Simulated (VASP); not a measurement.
# Ga2Os in VASP: notebook

The runs below take Ga2Os through single point, with PBEsol.

All numbers are computed with VASP 6.6.1; they aren't measurements. Logs are shortened: lines on timing, memory, paths and dates and some standing lists are left out, and cuts for length are marked.

**1. The cell of the first run**

The structure is orthorhombic, space group Fddd (No. 70). Conventional cell: a = 4.615 Å, b = 7.987 Å, c = 8.578 Å, α = 90.00°, β = 90.00°, γ = 90.00°. Ga (site symmetry 2) has 9 Ga at 2.52 to 3.15 Å and 5 Os at 2.52 to 2.66 Å within 3.3 Å. Os (site symmetry 222) has 10 Ga at 2.52 to 2.66 Å and 4 Os at 3.15 Å within 3.3 Å.

**2. Single point, PBEsol (13.18 Å³/atom)**

Contents of INCAR:

```
SYSTEM = Ga2Os
PREC = Accurate
ENCUT = 520
EDIFF = 1E-7
ISMEAR = 0
SIGMA = 0.02
LREAL = .FALSE.
LASPH = .TRUE.
NELM = 80
ALGO = Normal
ISIF = 2
LWAVE = .FALSE.
LCHARG = .FALSE.
GGA = PS
NBANDS = 43
```

Contents of KPOINTS:

```
regular mesh
0
G
  8 8 8
  0 0 0
```

Contents of POSCAR:

```
Ga2Os
1.0
    0.0000000000      3.9936439600      4.2888032312
    2.3076887464      0.0000000000      4.2888032312
    2.3076887464      3.9936439600      0.0000000000
Ga Os
4 2
Direct
    0.0835445968      0.4164554032      0.0835445968
    0.4164554032      0.0835445968      0.4164554032
    0.1664554032      0.8335445968      0.1664554032
    0.8335445968      0.1664554032      0.8335445968
    0.7500000000      0.7500000000      0.7500000000
    0.5000000000      0.5000000000      0.5000000000
```

Potentials or basis: VASP PAW PBE potentials, release 64 (Ga_d, Os).

Command:

```
> cat potpaw_PBE.64/Ga_d/POTCAR potpaw_PBE.64/Os/POTCAR > POTCAR
> mpirun -np 1 vasp_std > vasp.out
```

OUTCAR:

```text
SYSTEM = Ga2Os
   PREC = Accurate
   ENCUT = 520
   EDIFF = 1E-7
   ISMEAR = 0
   LREAL = .FALSE.
   LASPH = .TRUE.
   NELM = 80
   ISIF = 2
   GGA = PS

 ion  position               nearest neighbor table
   1  0.084  0.416  0.084-   3 2.52   3 2.52   6 2.52   6 2.52   2 2.66   5 2.66   5 2.66   5 2.66
                             2 2.67   2 2.67
   2  0.416  0.084  0.416-   4 2.52   4 2.52   6 2.52   6 2.52   1 2.66   5 2.66   5 2.66   5 2.66
                             1 2.67   1 2.67
   3  0.166  0.834  0.166-   1 2.52   1 2.52   5 2.52   5 2.52   4 2.66   6 2.66   6 2.66   6 2.66
                             4 2.67   4 2.67
   4  0.834  0.166  0.834-   2 2.52   2 2.52   5 2.52   5 2.52   3 2.66   6 2.66   6 2.66   6 2.66
                             3 2.67   3 2.67
   5  0.750  0.750  0.750-   4 2.52   3 2.52   4 2.52   3 2.52   2 2.66   2 2.66   1 2.66   1 2.66
                             1 2.66   2 2.66   6 3.15   6 3.15   6 3.15   6 3.15
   6  0.500  0.500  0.500-   1 2.52   2 2.52   1 2.52   2 2.52   3 2.66   3 2.66   4 2.66   4 2.66
                             3 2.66   4 2.66   5 3.15   5 3.15   5 3.15   5 3.15

  LATTYP: Found a face centered orthorhombic cell.
 ALAT       =     4.6153774928
 B/A-ratio  =     1.7305817200
 C/A-ratio  =     1.8584842682

  Lattice vectors:

 A1 = (   0.0000000000,   3.9936439600,   4.2888032312)
 A2 = (   2.3076887464,   0.0000000000,   4.2888032312)
 A3 = (   2.3076887464,   3.9936439600,   0.0000000000)

Analysis of symmetry for initial positions (statically):
=====================================================================
 Subroutine PRICEL returns:
 Original cell was already a primitive cell.

 Routine SETGRP: Setting up the symmetry group for a
 face centered orthorhombic supercell.

 Subroutine GETGRP returns: Found  8 space group operations
 (whereof  4 operations were pure point group operations)
 out of a pool of  8 trial point group operations.

The static configuration has the point symmetry D_2 .
 The point group associated with its full space group is D_2h.

Analysis of symmetry for dynamics (positions and initial velocities):
=====================================================================
 Subroutine PRICEL returns:
 Original cell was already a primitive cell.

 Routine SETGRP: Setting up the symmetry group for a
 face centered orthorhombic supercell.

 Subroutine GETGRP returns: Found  8 space group operations
 (whereof  4 operations were pure point group operations)
 out of a pool of  8 trial point group operations.

The dynamic configuration has the point symmetry D_2 .
 The point group associated with its full space group is D_2h.

 Subroutine INISYM returns: Found  8 space group operations
 (whereof  4 operations are pure point group operations),
 and found     1 'primitive' translations

----------------------------------------------------------------------------------------

                                     Primitive cell

  volume of cell :      79.0520

  direct lattice vectors                    reciprocal lattice vectors
     0.000000000  3.993643960  4.288803231    -0.216667001  0.125198942  0.116582639
     2.307688746  0.000000000  4.288803231     0.216667001 -0.125198942  0.116582639
     2.307688746  3.993643960  0.000000000     0.216667001  0.125198942 -0.116582639

  length of vectors
     5.860292248  4.870242346  4.612441808     0.276063174  0.276063174  0.276063174

  position of ions in fractional coordinates (direct lattice)
     0.083544597  0.416455403  0.083544597
     0.416455403  0.083544597  0.416455403
     0.166455403  0.833544597  0.166455403
     0.833544597  0.166455403  0.833544597
     0.750000000  0.750000000  0.750000000
     0.500000000  0.500000000  0.500000000

  ion indices of the primitive-cell ions
   primitive index   ion index
                 1           1
                 2           2
                 3           3
                 4           4
                 5           5
                 6           6

----------------------------------------------------------------------------------------

 KPOINTS: regular mesh

Automatic generation of k-mesh.
 Grid dimensions read from file:
 generate k-points for:    8    8    8

 Generating k-lattice:

  Cartesian coordinates                     Fractional coordinates (reciprocal lattice)
    -0.027083375  0.015649868  0.014572830     0.125000000 -0.000000000  0.000000000
     0.027083375 -0.015649868  0.014572830    -0.000000000  0.125000000  0.000000000
     0.027083375  0.015649868 -0.014572830     0.000000000  0.000000000  0.125000000

  Length of vectors
     0.034507897  0.034507897  0.034507897

  Shift w.r.t. Gamma in fractional coordinates (k-lattice)
     0.000000000  0.000000000  0.000000000

 Subroutine IBZKPT returns following result:
 ===========================================

 Found     95 irreducible k-points:

 Following reciprocal coordinates:
            Coordinates               Weight
  0.000000  0.000000  0.000000      1.000000
  0.125000  0.000000  0.000000      8.000000
  0.250000  0.000000  0.000000      8.000000
  0.375000 -0.000000 -0.000000      8.000000
  0.500000  0.000000  0.000000      4.000000
  0.125000  0.125000  0.000000      2.000000
[... 16 lines left out ...]
  0.250000  0.000000  0.125000      8.000000
  0.375000 -0.000000  0.125000      8.000000
 [... further k-points ...]
   k-points           NKPTS =     95   k-points in BZ     NKDIM =     95   number of bands    NBANDS=     43
   number of dos      NEDOS =    301   number of ions     NIONS =      6
   total plane-waves  NPLWV =  62208
   dimension x,y,z NGX =    48 NGY =   36 NGZ =   36
   dimension x,y,z NGXF=    96 NGYF=   72 NGZF=   72
   ions per type =               4   2
   NGX,Y,Z   is equivalent  to a cutoff of  13.62, 12.29, 12.98 a.u.
   NGXF,Y,Z  is equivalent  to a cutoff of  27.23, 24.58, 25.95 a.u.
 SYSTEM =  Ga2Os
   PREC   = accura    normal or accurate (medium, high low for compatibility)
   ISTART =      0    job   : 0-new  1-cont  2-samecut
   ICHARG =      2    charge: 1-file 2-atom 10-const
   ISPIN  =      1    spin polarized calculation?
   LNONCOLLINEAR =      F non collinear calculations
   LSORBIT =      F    spin-orbit coupling
   LASPH  =      T    aspherical Exc in radial PAW
   ENCUT  =  520.0 eV  38.22 Ry    6.18 a.u.  10.90  9.06  8.58*2*pi/ulx,y,z
   NELM   =     80;   NELMIN=  2; NELMDL= -5     # of ELM steps
   EDIFF  = 0.1E-06   stopping-criterion for ELM
   LREAL  =      F    real-space projection
   EDIFFG = 0.1E-05   stopping-criterion for IOM
   NSW    =      0    number of steps for IOM
   IBRION =     -1    ionic relax: 0-MD 1-quasi-New 2-CG
   NFREE  =      0    steps in history (QN), initial steepest desc. (CG)
   ISIF   =      2    stress and relaxation
   ISYM   =      2    0-nonsym 1-usesym 2-fastsym
   POTIM  = 0.5000    time-step for ionic-motion
   TEBEG  =    0.0;   TEEND  =   0.0 temperature during run
   PSTRESS=    0.0 pullay stress
   NELECT =      68.0000    total number of electrons
   NUPDOWN=      -1.0000    fix difference up-down
   EMIN   =  10.00;   EMAX   =-10.00  energy-range for DOS
   EFERMI =   0.00;   METHOD = LEGACY
   ISMEAR =     0;   SIGMA  =   0.02  broadening in eV -4-tet -1-fermi 0-gaus
   EFERMI_NEDOS =   21; number of points for ismear=-14 and -15
   IALGO  =     38    algorithm
   IMIX   =      4    mixing-type and parameters
     AMIX     =   0.40;   BMIX     =  1.00
     AMIX_MAG =   1.60;   BMIX_MAG =  1.00
  volume/ion in A,a.u.               =      13.18        88.91
  Fermi-wavevector in a.u.,A,eV,Ry     =   1.556946  2.942201 32.981625  2.424081
  Thomas-Fermi vector in A             =   2.660668
   LORBIT       =      0    0 simple, 1 ext, 2 COOP (PROOUT), +10 PAW based schemes
   GGA     = PS    functional components
   LHFCALC =     F    Hartree Fock is set to
   AEXX    =    0.0000 exact exchange contribution
   IVDW    =     0    specifies the selected vdW correction
   LEPSILON=     F    determine dielectric tensor
   LRPA    =     F    only Hartree local field effects (RPA)
 non-spin polarized calculation
 Gauss-broadening in eV      SIGMA  =   0.02
  energy-cutoff  :      520.00
  volume of cell :       79.05
 maximum number of plane-waves:      2152
 NGX is ok and might be reduce to    48
   NGX = 21   NGY = 19   NGZ = 17

 number of electron      68.0000012 magnetization

 Free energy of the ion-electron system (eV)
  ---------------------------------------------------
  ext. energy  EPLUGINS =         0.00000000
  ---------------------------------------------------
  free energy    TOTEN  =       -38.89279752 eV

  energy without entropy =      -38.89279752  energy(sigma->0) =      -38.89279752

 E-fermi :   9.1232     XC(G=0): -13.5711

 val. band max:        9.0360864900   @ k =   0.0000   0.0000   0.0000
 cond. band min:       9.8482003341   @ k =  -0.1250   0.2500   0.2500
 fundamental gap:      0.8121138441
 Fermi energy:         9.1232161614

 k-point     1 :       0.0000    0.0000    0.0000
  band No.  band energies     occupation
      1      -6.1094      2.00000
      2      -6.0791      2.00000
      3      -6.0015      2.00000
      4      -5.9614      2.00000
      5      -5.8592      2.00000
      6      -5.8423      2.00000
[... 35 lines left out ...]
     42      13.2270      0.00000
     43      13.3094      0.00000

 k-point     2 :       0.1250    0.0000    0.0000
  band No.  band energies     occupation
      1      -6.1092      2.00000
      2      -6.0594      2.00000
      3      -6.0381      2.00000
      4      -5.9150      2.00000
      5      -5.8982      2.00000
      6      -5.8696      2.00000
[... 35 lines left out ...]
     42      14.3746      0.00000
     43      15.0223      0.00000

 k-point     3 :       0.2500    0.0000    0.0000
  band No.  band energies     occupation
      1      -6.1075      2.00000
      2      -6.0568      2.00000
      3      -6.0141      2.00000
      4      -5.9708      2.00000
      5      -5.9288      2.00000
      6      -5.8900      2.00000
[... 919 lines left out ...]
      6      -5.8974      2.00000
[... 35 lines left out ...]
     42      14.2320      0.00000
     43      15.4766      0.00000

 k-point    24 :       0.3750   -0.0000    0.1250
  band No.  band energies     occupation
      1      -6.1057      2.00000
      2      -6.0648      2.00000
      3      -6.0163      2.00000
      4      -6.0122      2.00000
      5      -5.9249      2.00000
      6      -5.9074      2.00000
[... 35 lines left out ...]
     42      15.0538      0.00000
     43      16.9881      0.00000

 [... further k-points ...]
[... 5 lines left out ...]
  --------------------------------------------------------------------------------------
  -------------------------------------------------------------------------------------
  Total        7.3569045      7.3310757      7.3364128      0.0000000      0.0000000      0.0000000
  in kB      149.1052752    148.5817918    148.6899616      0.0000000      0.0000000      0.0000000
  external PRESSURE =     148.7923429 kB  Pullay stress =       0.0000000 kB

 VOLUME and BASIS-vectors are now :
 -----------------------------------------------------------------------------
  energy-cutoff  :      520.00
  volume of cell :       79.05
      direct lattice vectors                 reciprocal lattice vectors
     0.000000000  3.993643960  4.288803231    -0.216667001  0.125198942  0.116582639
     2.307688746  0.000000000  4.288803231     0.216667001 -0.125198942  0.116582639
     2.307688746  3.993643960  0.000000000     0.216667001  0.125198942 -0.116582639

 POSITION                                       TOTAL-FORCE (eV/Angst)
 -----------------------------------------------------------------------------------
      1.15384      0.66729      2.14440         0.000000      0.004399     -0.000000
      1.15384      3.32635      2.14440         0.000000     -0.004399     -0.000000
      2.30769      1.32953      4.28880        -0.000000     -0.004399     -0.000000
      2.30769      6.65776      4.28880        -0.000000      0.004399     -0.000000
      3.46153      5.99047      6.43320        -0.000000     -0.000000     -0.000000
      2.30769      3.99364      4.28880        -0.000000      0.000000      0.000000
 -----------------------------------------------------------------------------------
    total drift:                               -0.000000     -0.000000     -0.000000

  FREE ENERGIE OF THE ION-ELECTRON SYSTEM (eV)
  ---------------------------------------------------
  free  energy   TOTEN  =       -38.8927975191 eV

  energy  without entropy=      -38.8927975191  energy(sigma->0) =      -38.89279752
```

It took 4 min on 1 thread of Intel Xeon Platinum 8559C (Emerald Rapids), shared host; peak memory 0.41 GiB.

Results:

```yaml
Free_energy: -38.8928 eV
Pressure: 14.9 GPa
Largest_force: 0.004 eV/Å
Band_gap_on_the_k_mesh: 0.81 eV (least direct gap 0.98 eV)
```

Forces in eV/Å, atoms in the order of the input:
```
Ga   0.000  0.004  0.000
Ga   0.000 -0.004  0.000
Ga   0.000 -0.004  0.000
Ga   0.000  0.004  0.000
Os   0.000  0.000  0.000
Os   0.000  0.000  0.000
```

Levels at points of the mesh, in eV from the valence-band top:
```tsv
k point	band 32	band 33	band 34	band 35	band 36	band 37
(0.00, 0.00, 0.00)	-1.58	-0.50	0.00	2.36	3.43	3.70
(0.50, 0.00, 0.00)	-1.85	-0.54	-0.16	0.82	1.23	2.32
(0.50, 0.50, 0.00)	-1.41	-1.15	-1.15	3.20	3.20	3.46
(0.50, 0.00, 0.50)	-2.39	-0.67	-0.67	2.59	2.59	2.88
(0.00, 0.50, 0.50)	-2.35	-0.91	-0.91	1.09	1.09	4.40
```

Caveat: the cell stands under pressure; the PAW data sets were made with another functional, which shifts forces and pressure a little; spin-orbit coupling is left out, which moves the levels of the heavy elements. A k mesh can miss the band edges.

**3. Single point, PBEsol (13.60 Å³/atom)**

This run uses another cell than the first one, of 13.60 Å³/atom.

Contents of INCAR:

```
SYSTEM = Ga2Os
  PREC = Accurate
  ENCUT = 520
  EDIFF = 1E-6
  ISMEAR = 0
  SIGMA = 0.02
  LREAL = .False.
  LASPH = .True.
  NELM = 100
  ALGO = Normal
  ISIF = 2
  LWAVE = .False.
  LCHARG = .False.
  GGA = PS
  NBANDS = 43
```

Contents of KPOINTS:

```
regular mesh
0
Gamma
  8 8 8
  0 0 0
```

Contents of POSCAR:

```
Ga2Os
1.0
    0.0000000000      4.0485558996      4.3193414429
    2.3324315218      0.0000000000      4.3193414429
    2.3324315218      4.0485558996      0.0000000000
Ga Os
4 2
Direct
    0.0831115646      0.4168884354      0.0831115646
    0.4168884354      0.0831115646      0.4168884354
    0.1668884354      0.8331115646      0.1668884354
    0.8331115646      0.1668884354      0.8331115646
    0.7500000000      0.7500000000      0.7500000000
    0.5000000000      0.5000000000      0.5000000000
```

Potentials or basis: VASP PAW PBE potentials, release 64 (Ga_d, Os).

Command:

```
> cat potpaw_PBE.64/Ga_d/POTCAR potpaw_PBE.64/Os/POTCAR > POTCAR
> mpirun -np 1 vasp_std > vasp.out
```

Run time: 4.5 min. Hardware: 1 thread of Intel Xeon Platinum 8559C (Emerald Rapids), shared host; peak memory 0.42 GiB.

The run converged. Its results:

```
Free energy            : -39.0633 eV
Pressure               : 7.1 GPa
Band gap on the k mesh : 0.78 eV (least direct gap 0.96 eV)
```

Forces in eV/Å, atoms in the order of the input:
```
Ga   0.000  0.003  0.000
Ga   0.000 -0.003  0.000
Ga   0.000 -0.003  0.000
Ga   0.000  0.003  0.000
Os   0.000  0.000  0.000
Os   0.000  0.000  0.000
```

Stress tensor (GPa, compression positive):
```
7.02 0.00 0.00
0.00 7.08 0.00
0.00 0.00 7.12
```

Levels at points of the mesh, in eV from the valence-band top:
| k point | band 30 | band 31 | band 32 | band 33 | band 34 | band 35 | band 36 | band 37 | band 38 | band 39 |
| --- | --- | --- | --- | --- | --- | --- | --- | --- | --- | --- |
| (0.00, 0.00, 0.00) | -3.12 | -1.82 | -1.60 | -0.48 | 0.00 | 2.25 | 3.32 | 3.53 | 3.58 | 3.78 |
| (0.50, 0.00, 0.00) | -2.16 | -2.13 | -1.77 | -0.52 | -0.16 | 0.79 | 1.21 | 2.18 | 3.61 | 4.70 |
| (0.50, 0.50, 0.00) | -2.89 | -1.39 | -1.39 | -1.08 | -1.08 | 3.05 | 3.05 | 3.33 | 3.33 | 3.95 |
| (0.50, 0.00, 0.50) | -2.87 | -2.29 | -2.29 | -0.65 | -0.65 | 2.50 | 2.50 | 2.77 | 2.77 | 3.69 |
| (0.00, 0.50, 0.50) | -2.52 | -2.26 | -2.26 | -0.87 | -0.87 | 1.05 | 1.05 | 4.23 | 4.23 | 6.11 |

Caveat: the cell stands under pressure; the PAW data sets were made with another functional, which shifts forces and pressure a little; spin-orbit coupling is left out, which moves the levels of the heavy elements. A k mesh can miss the band edges.

**4. Single point, PBEsol (15.42 Å³/atom)**

This run uses another cell than the first one, of 15.42 Å³/atom.

Contents of INCAR:

```
PREC = Accurate
ENCUT = 520
EDIFF = 1E-6
ISMEAR = 0
SIGMA = 0.02
LREAL = F
LASPH = T
NELM = 80
ALGO = Normal
ISIF = 2
LWAVE = F
LCHARG = F
GGA = PS
NBANDS = 43
```

Contents of KPOINTS:

```
regular mesh
0
Gamma
  8 8 8
```

Contents of POSCAR:

```
Ga2Os
1.0
    0.0000000000      4.2962011314      4.4142621160
    2.4389607229      0.0000000000      4.4142621160
    2.4389607229      4.2962011314      0.0000000000
Ga Os
4 2
Direct
    0.0804826743      0.4195173257      0.0804826743
    0.4195173257      0.0804826743      0.4195173257
    0.1695173257      0.8304826743      0.1695173257
    0.8304826743      0.1695173257      0.8304826743
    0.7500000000      0.7500000000      0.7500000000
    0.5000000000      0.5000000000      0.5000000000
```

Command:

```
> cat potpaw_PBE.64/Ga_d/POTCAR potpaw_PBE.64/Os/POTCAR > POTCAR
> mpirun -np 1 vasp_std > vasp.out
```

Run time: 9.6 min. Hardware: 1 thread of Intel Xeon Platinum 8375C at 2.90GHz (Ice Lake), shared host; peak memory 0.47 GiB.

The run converged. Its results:

* Free energy: -38.7033 eV
* Pressure: -14.6 GPa
* Band gap on the k mesh: 0.64 eV (least direct gap 0.87 eV)

Levels at points of the mesh, in eV from the valence-band top:
```csv
k point,band 31,band 32,band 33,band 34,band 35,band 36,band 37,band 38
"(0.00, 0.00, 0.00)",-1.67,-1.63,-0.44,0.00,1.86,2.79,2.84,2.94
"(0.50, 0.00, 0.00)",-1.86,-1.45,-0.45,-0.21,0.66,1.12,1.67,3.18
"(0.50, 0.50, 0.00)",-1.34,-1.34,-0.85,-0.85,2.52,2.52,2.82,2.82
"(0.50, 0.00, 0.50)",-1.95,-1.95,-0.60,-0.60,2.17,2.17,2.38,2.38
"(0.00, 0.50, 0.50)",-1.93,-1.93,-0.74,-0.74,0.87,0.87,3.61,3.61
```

Caveat: the cell stands under tension; the PAW data sets were made with another functional, which shifts forces and pressure a little; spin-orbit coupling is left out, which moves the levels of the heavy elements. A k mesh can miss the band edges.

(Continued in part 2 of 2.)
